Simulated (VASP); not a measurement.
# Ti6CO in VASP: single point with PBE

Aim: the single point of Ti6CO with PBE.

Everything below comes from runs of VASP 6.6.1. Logs are shortened: lines on timing, memory, paths and dates and some standing lists are left out, and cuts for length are marked.

### Step 1. The cell of the first run

The cell holds a slab with vacuum, 8 atoms: a = 4.604 Å, b = 4.604 Å, c = 22.497 Å, α = 90.00°, β = 90.00°, γ = 120.00°.

### Step 2. Single point, PBE

Contents of INCAR:

```
SYSTEM = Ti6CO
PREC = Accurate
ENCUT = 520
EDIFF = 1E-6
ISMEAR = 0
SIGMA = 0.1
LREAL = .False.
LASPH = .True.
NELM = 120
ALGO = Normal
ISIF = 2
LWAVE = .False.
LCHARG = .False.
LDIPOL = .True.
IDIPOL = 3
DIPOL = 0.5 0.5 0.322
GGA = PE
NBANDS = 51
GGA_COMPAT = .False.
NELMDL = -8
```

Contents of KPOINTS:

```
regular mesh
0
Gamma
  6 6 1
  0 0 0
```

Contents of POSCAR:

```
Ti6CO
1.0
    4.6037402164      0.0000000000      0.0000000000
   -2.3018701082      3.9869559799      0.0000000000
    0.0000000000      0.0000000000     22.4968206792
Ti C O
6 1 1
Direct
    0.6666666667      0.3333333333      0.1778029019
    0.3333333333      0.6666666667      0.2195747837
    0.0000000000      0.0000000000      0.2613466656
    0.6666666667      0.3333333333      0.2980472718
    0.3333333333      0.6666666667      0.3304570052
    0.0000000000      0.0000000000      0.3776898434
    0.3269356362      0.6538712725      0.4559231202
    0.6730643638      1.3461287275      0.4559231202
```

Potentials or basis: VASP PAW PBE potentials, release 64 (Ti_sv, C, O).

Command:

```console
$ cat potpaw_PBE.64/Ti_sv/POTCAR potpaw_PBE.64/C/POTCAR potpaw_PBE.64/O/POTCAR > POTCAR
$ mpirun -np 1 vasp_std > vasp.out
```

OUTCAR:

```text
SYSTEM = Ti6CO
   PREC = Accurate
   ENCUT = 520
   EDIFF = 1E-6
   ISMEAR = 0
   LREAL = .False.
   LASPH = .True.
   NELM = 120
   ISIF = 2
   GGA = PE
   NELMDL = -8

 ion  position               nearest neighbor table
   1  0.667  0.333  0.178-   4 2.71   2 2.82   2 2.82   2 2.82
   2  0.333  0.667  0.220-   5 2.49   1 2.82   1 2.82   3 2.82   1 2.82   3 2.82   3 2.82
   3  0.000  0.000  0.261-   6 2.62   4 2.78   4 2.78   4 2.78   2 2.82   2 2.82   2 2.82
   4  0.667  0.333  0.298-   1 2.71   5 2.76   5 2.76   5 2.76   3 2.78   3 2.78   3 2.78
   5  0.333  0.667  0.330-   2 2.49   4 2.76   4 2.76   4 2.76   6 2.86   6 2.86   6 2.86
   6  0.000  0.000  0.378-   3 2.62   5 2.86   5 2.86   5 2.86
   7  0.327  0.654  0.456-
   8  0.673  0.346  0.456-

  LATTYP: Found a hexagonal cell.
 ALAT       =     4.6037402164
 C/A-ratio  =     4.8866399105

  Lattice vectors:

 A1 = (   4.6037402164,   0.0000000000,   0.0000000000)
 A2 = (  -2.3018701082,   3.9869559799,   0.0000000000)
 A3 = (   0.0000000000,   0.0000000000,  22.4968206792)

Analysis of symmetry for initial positions (statically):
=====================================================================
 Subroutine PRICEL returns:
 Original cell was already a primitive cell.

 Routine SETGRP: Setting up the symmetry group for a
 hexagonal supercell.

 Subroutine GETGRP returns: Found  2 space group operations
 (whereof  2 operations were pure point group operations)
 out of a pool of 24 trial point group operations.

The static configuration has the point symmetry C_1h.

Analysis of symmetry for dynamics (positions and initial velocities):
=====================================================================
 Subroutine PRICEL returns:
 Original cell was already a primitive cell.

 Routine SETGRP: Setting up the symmetry group for a
 hexagonal supercell.

 Subroutine GETGRP returns: Found  2 space group operations
 (whereof  2 operations were pure point group operations)
 out of a pool of 24 trial point group operations.

The dynamic configuration has the point symmetry C_1h.

 Subroutine INISYM returns: Found  2 space group operations
 (whereof  2 operations are pure point group operations),
 and found     1 'primitive' translations

----------------------------------------------------------------------------------------

                                     Primitive cell

  volume of cell :     412.9271

  direct lattice vectors                    reciprocal lattice vectors
     4.603740216  0.000000000  0.000000000     0.217214689  0.125408959  0.000000000
    -2.301870108  3.986955980  0.000000000     0.000000000  0.250817918  0.000000000
     0.000000000  0.000000000 22.496820679     0.000000000  0.000000000  0.044450725

  length of vectors
     4.603740216  4.603740216 22.496820679     0.250817918  0.250817918  0.044450725

  position of ions in fractional coordinates (direct lattice)
     0.666666667  0.333333333  0.177802902
     0.333333333  0.666666667  0.219574784
     0.000000000  0.000000000  0.261346666
     0.666666667  0.333333333  0.298047272
     0.333333333  0.666666667  0.330457005
     0.000000000  0.000000000  0.377689843
     0.326935636  0.653871272  0.455923120
     0.673064364  0.346128728  0.455923120

  ion indices of the primitive-cell ions
   primitive index   ion index
                 1           1
                 2           2
                 3           3
                 4           4
                 5           5
                 6           6
                 7           7
                 8           8

----------------------------------------------------------------------------------------

 KPOINTS: regular mesh

Automatic generation of k-mesh.
 Grid dimensions read from file:
 generate k-points for:    6    6    1

 Generating k-lattice:

  Cartesian coordinates                     Fractional coordinates (reciprocal lattice)
     0.036202448  0.020901493  0.000000000     0.166666667  0.000000000  0.000000000
     0.000000000  0.041802986  0.000000000     0.000000000  0.166666667  0.000000000
     0.000000000  0.000000000  0.044450725     0.000000000  0.000000000  1.000000000

  Length of vectors
     0.041802986  0.041802986  0.044450725

  Shift w.r.t. Gamma in fractional coordinates (k-lattice)
     0.000000000  0.000000000  0.000000000

 Subroutine IBZKPT returns following result:
 ===========================================

 Found     13 irreducible k-points:

 Following reciprocal coordinates:
            Coordinates               Weight
  0.000000  0.000000  0.000000      1.000000
  0.166667  0.000000  0.000000      4.000000
  0.000000  0.166667  0.000000      2.000000
  0.333333  0.000000  0.000000      4.000000
  0.000000  0.333333  0.000000      2.000000
  0.500000 -0.000000  0.000000      2.000000
  0.000000  0.500000  0.000000      1.000000
  0.166667  0.166667  0.000000      4.000000
 -0.333333  0.166667  0.000000      2.000000
  0.333333  0.166667  0.000000      4.000000
 -0.166667  0.500000  0.000000      4.000000
  0.500000  0.333333  0.000000      4.000000
  0.333333  0.333333  0.000000      2.000000
   k-points           NKPTS =     13   k-points in BZ     NKDIM =     13   number of bands    NBANDS=     51
   number of dos      NEDOS =    301   number of ions     NIONS =      8
   total plane-waves  NPLWV = 217728
   dimension x,y,z NGX =    36 NGY =   36 NGZ =  168
   dimension x,y,z NGXF=    72 NGYF=   72 NGZF=  336
   ions per type =               6   1   1
   NGX,Y,Z   is equivalent  to a cutoff of  13.00, 13.00, 12.41 a.u.
   NGXF,Y,Z  is equivalent  to a cutoff of  26.00, 26.00, 24.83 a.u.
 SYSTEM =  Ti6CO
   PREC   = accura    normal or accurate (medium, high low for compatibility)
   ISTART =      0    job   : 0-new  1-cont  2-samecut
   ICHARG =      2    charge: 1-file 2-atom 10-const
   ISPIN  =      1    spin polarized calculation?
   LNONCOLLINEAR =      F non collinear calculations
   LSORBIT =      F    spin-orbit coupling
   LASPH  =      T    aspherical Exc in radial PAW
   ENCUT  =  520.0 eV  38.22 Ry    6.18 a.u.   8.56  8.56 41.83*2*pi/ulx,y,z
   NELM   =    120;   NELMIN=  2; NELMDL= -8     # of ELM steps
   EDIFF  = 0.1E-05   stopping-criterion for ELM
   LREAL  =      F    real-space projection
   EDIFFG = 0.1E-04   stopping-criterion for IOM
   NSW    =      0    number of steps for IOM
   IBRION =     -1    ionic relax: 0-MD 1-quasi-New 2-CG
   NFREE  =      0    steps in history (QN), initial steepest desc. (CG)
   ISIF   =      2    stress and relaxation
   ISYM   =      2    0-nonsym 1-usesym 2-fastsym
   POTIM  = 0.5000    time-step for ionic-motion
   TEBEG  =    0.0;   TEEND  =   0.0 temperature during run
   PSTRESS=    0.0 pullay stress
   NELECT =      82.0000    total number of electrons
   NUPDOWN=      -1.0000    fix difference up-down
   EMIN   =  10.00;   EMAX   =-10.00  energy-range for DOS
   EFERMI =   0.00;   METHOD = LEGACY
   ISMEAR =     0;   SIGMA  =   0.10  broadening in eV -4-tet -1-fermi 0-gaus
   EFERMI_NEDOS =   21; number of points for ismear=-14 and -15
   IALGO  =     38    algorithm
   IMIX   =      4    mixing-type and parameters
     AMIX     =   0.40;   BMIX     =  1.00
     AMIX_MAG =   1.60;   BMIX_MAG =  1.00
  volume/ion in A,a.u.               =      51.62       348.32
  Fermi-wavevector in a.u.,A,eV,Ry     =   0.955113  1.804903 12.411803  0.912242
  Thomas-Fermi vector in A             =   2.083922
   LORBIT       =      0    0 simple, 1 ext, 2 COOP (PROOUT), +10 PAW based schemes
   GGA     = PE    functional components
   LHFCALC =     F    Hartree Fock is set to
   AEXX    =    0.0000 exact exchange contribution
   IVDW    =     0    specifies the selected vdW correction
   LEPSILON=     F    determine dielectric tensor
   LRPA    =     F    only Hartree local field effects (RPA)
 non-spin polarized calculation
 Gauss-broadening in eV      SIGMA  =   0.10
  energy-cutoff  :      520.00
  volume of cell :      412.93
 maximum number of plane-waves:     11163
 NGX is ok and might be reduce to    36
   NGX = 17   NGY = 17   NGZ = 83

 dipolmoment           0.000000      0.000000     -0.346525 electrons x Angstroem

 number of electron      81.9999979 magnetization

 dipolmoment           0.000000      0.000000      0.374281 electrons x Angstroem

 Free energy of the ion-electron system (eV)
  ---------------------------------------------------
  ext. energy  EPLUGINS =         0.00000000
  ---------------------------------------------------
  free energy    TOTEN  =       -49.95322153 eV

  energy without entropy =      -49.84318463  energy(sigma->0) =      -49.89820308

 E-fermi :  -1.4466     XC(G=0):  -4.3895

 val. band max:       -1.4550644620   @ k =   0.5000   0.3333   0.0000
 cond. band min:      -1.4293565605   @ k =   0.0000   0.0000   0.0000
 fundamental gap:      0.0257079015
 Fermi energy:        -1.4465591349

 k-point     1 :       0.0000    0.0000    0.0000
  band No.  band energies     occupation
      1     -58.7640      2.00000
      2     -58.5272      2.00000
      3     -57.9801      2.00000
      4     -57.8534      2.00000
      5     -57.7981      2.00000
      6     -57.6992      2.00000
[... 43 lines left out ...]
     50      -0.4523      0.00000
     51       0.3011      0.00000

 k-point     2 :       0.1667    0.0000    0.0000
  band No.  band energies     occupation
      1     -58.7636      2.00000
      2     -58.5266      2.00000
      3     -57.9718      2.00000
      4     -57.8550      2.00000
      5     -57.8034      2.00000
      6     -57.7020      2.00000
[... 586 lines left out ...]
 k-point    13 :       0.3333    0.3333    0.0000
  band No.  band energies     occupation
      1     -58.7625      2.00000
      2     -58.5244      2.00000
      3     -57.9355      2.00000
      4     -57.8548      2.00000
      5     -57.8348      2.00000
      6     -57.7112      2.00000
[... 43 lines left out ...]
     50      -0.2345      0.00000
     51      -0.0475      0.00000

------------------------ aborting loop because EDIFF is reached ----------------------------------------

 vacuum level on the upper side and lower side of the slab       (xc-potential included)         1.626        -1.973

  FORCE on cell =-STRESS in cart. coord.  units (eV):
  Direction    XX          YY          ZZ          XY          YZ          ZX
  --------------------------------------------------------------------------------------
  -------------------------------------------------------------------------------------
  Total       -9.0419318     -8.0062518     -7.8560999      0.0000000      0.2001189      0.0000000
  in kB      -35.0831364    -31.0646474    -30.4820509      0.0000000      0.7764710      0.0000000
  external PRESSURE =     -32.2099449 kB  Pullay stress =       0.0000000 kB

 VOLUME and BASIS-vectors are now :
 -----------------------------------------------------------------------------
  energy-cutoff  :      520.00
  volume of cell :      412.93
      direct lattice vectors                 reciprocal lattice vectors
     4.603740216  0.000000000  0.000000000     0.217214689  0.125408959  0.000000000
    -2.301870108  3.986955980  0.000000000     0.000000000  0.250817918  0.000000000
     0.000000000  0.000000000 22.496820679     0.000000000  0.000000000  0.044450725

 POSITION                                       TOTAL-FORCE (eV/Angst)
 -----------------------------------------------------------------------------------
      2.30187      1.32899      4.00000        -0.000000     -0.008359      0.068701
     -0.00000      2.65797      4.93973        -0.000000      0.000808      0.551914
      0.00000      0.00000      5.87947        -0.000000     -0.002853     -0.674043
      2.30187      1.32899      6.70512         0.000000      0.015546     -0.215567
     -0.00000      2.65797      7.43423         0.000000     -0.036974      1.348883
      0.00000      0.00000      8.49682        -0.000000     -0.051473      2.483489
     -0.00000      2.60696     10.25682        -0.000000     -0.346508     -2.031582
      2.30187      1.38000     10.25682        -0.000000      0.429814     -1.531794
 -----------------------------------------------------------------------------------
    total drift:                               -0.000000      0.000028      0.001134

  FREE ENERGIE OF THE ION-ELECTRON SYSTEM (eV)
  ---------------------------------------------------
  free  energy   TOTEN  =       -49.9532215328 eV

  energy  without entropy=      -49.8431846296  energy(sigma->0) =      -49.89820308

 vacuum level on the upper side and lower side of the slab         5.497         1.810
```

It took 10 min on 1 thread of Intel Xeon 6975P-C (Granite Rapids), shared host; peak memory 0.59 GiB.

Results:

- Free energy: -49.9532 eV
- Largest force: 2.484 eV/Å
- Band gap on the k mesh: zero (band 41 reaches -1.41 eV, above the bottom of band 42 at -1.47 eV)

Forces on the atoms (eV/Å):
```
Ti   0.000 -0.008  0.069
Ti   0.000  0.001  0.552
Ti   0.000 -0.003 -0.674
Ti   0.000  0.016 -0.216
Ti   0.000 -0.037  1.349
Ti   0.000 -0.051  2.483
C    0.000 -0.347 -2.032
O    0.000  0.430 -1.532
```
